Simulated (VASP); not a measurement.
SmC2: single point with PBE

Crystal: SmC2.

```xyz
3
Lattice="-1.8866 1.8866 3.1804 1.8866 -1.8866 3.1804 1.8866 1.8866 -3.1804" Properties=species:S:1:pos:R:3 pbc="T T T"
Sm    0.0000    0.0000    0.0000
C     0.0000    0.0000    2.5347
C     0.0000    0.0000    3.8262
```

The cell comes from a database or a generator and needn't be the stable form of this composition.

```json
{"Program": "VASP 6.6.1", "Task": "single point", "Functional": "PBE", "Potentials or basis": "VASP PAW PBE potentials, release 64 (Sm, C)", "Cutoff": "520 eV", "k mesh": "10 × 10 × 10", "Occupations": "fermi-dirac, width 0.05 eV", "Spin": "collinear spin, ferromagnetic start", "Starting moments": "[6.5, 0.0, 0.0] μB", "Further INCAR settings": "ALGO = Normal; EDIFF = 1e-06; NBANDS = 23"}
```

* Pressure: 4.0 GPa
* Largest force: 0.524 eV/Å
* Band gap on the k mesh: none (metal or under the smearing width)
* Net moment: 5.60 μB per cell
* Site moments: Sm +5.27; C -0.02 μB
* Valence electrons inside the program's atomic spheres: Sm 13.56; C 2.51

Forces in eV/Å, atoms in the order of the input:
```
Sm   0.000  0.000  0.000
C    0.000  0.000  0.524
C    0.000  0.000 -0.524
```

Stress tensor (GPa, compression positive):
```
4.72 0.00 0.00
0.00 4.72 0.00
0.00 0.00 2.42
```

Levels at points of the mesh, in eV from the Fermi level:
Spin up:
| k point | band 12 | band 13 | band 14 | band 15 | band 16 | band 17 | band 18 | band 19 |
| --- | --- | --- | --- | --- | --- | --- | --- | --- |
| (0.00, 0.00, 0.00) | -0.24 | -0.19 | 0.29 | 0.29 | 0.30 | 0.30 | 0.35 | 1.27 |
| (0.50, 0.00, 0.00) | -0.34 | -0.30 | -0.11 | -0.10 | 0.09 | 3.12 | 3.98 | 4.19 |
| (0.50, 0.50, 0.00) | -0.38 | -0.21 | -0.18 | -0.08 | 0.01 | 0.14 | 3.33 | 5.26 |
| (0.50, 0.50, 0.50) | -0.31 | -0.08 | -0.07 | -0.05 | 0.15 | 0.15 | 4.67 | 4.67 |
Spin down:
```
           k point  band 7  band 8  band 9  band 10  band 11  band 12
(0.00, 0.00, 0.00)   -4.46   -2.69   -2.69     0.67     0.67     2.00
(0.50, 0.00, 0.00)   -4.56   -4.07   -2.08     1.87     2.61     3.46
(0.50, 0.50, 0.00)   -3.52   -3.13   -2.76    -1.61     3.33     3.46
(0.50, 0.50, 0.50)   -3.04   -3.04   -2.12     0.59     3.12     3.45
```

It took 5.1 min on 1 thread of Intel(R) Xeon(R) 6975P-C (Granite Rapids), on a shared host, peak memory 0.35 GiB.

Caveat: the magnetic or orbital state may not be the lowest; spin-orbit coupling is left out, which moves the levels of the heavy elements; without U or exact exchange the f levels are misplaced, which can shift volumes. The state reached can hang on the start; a lower one may exist.
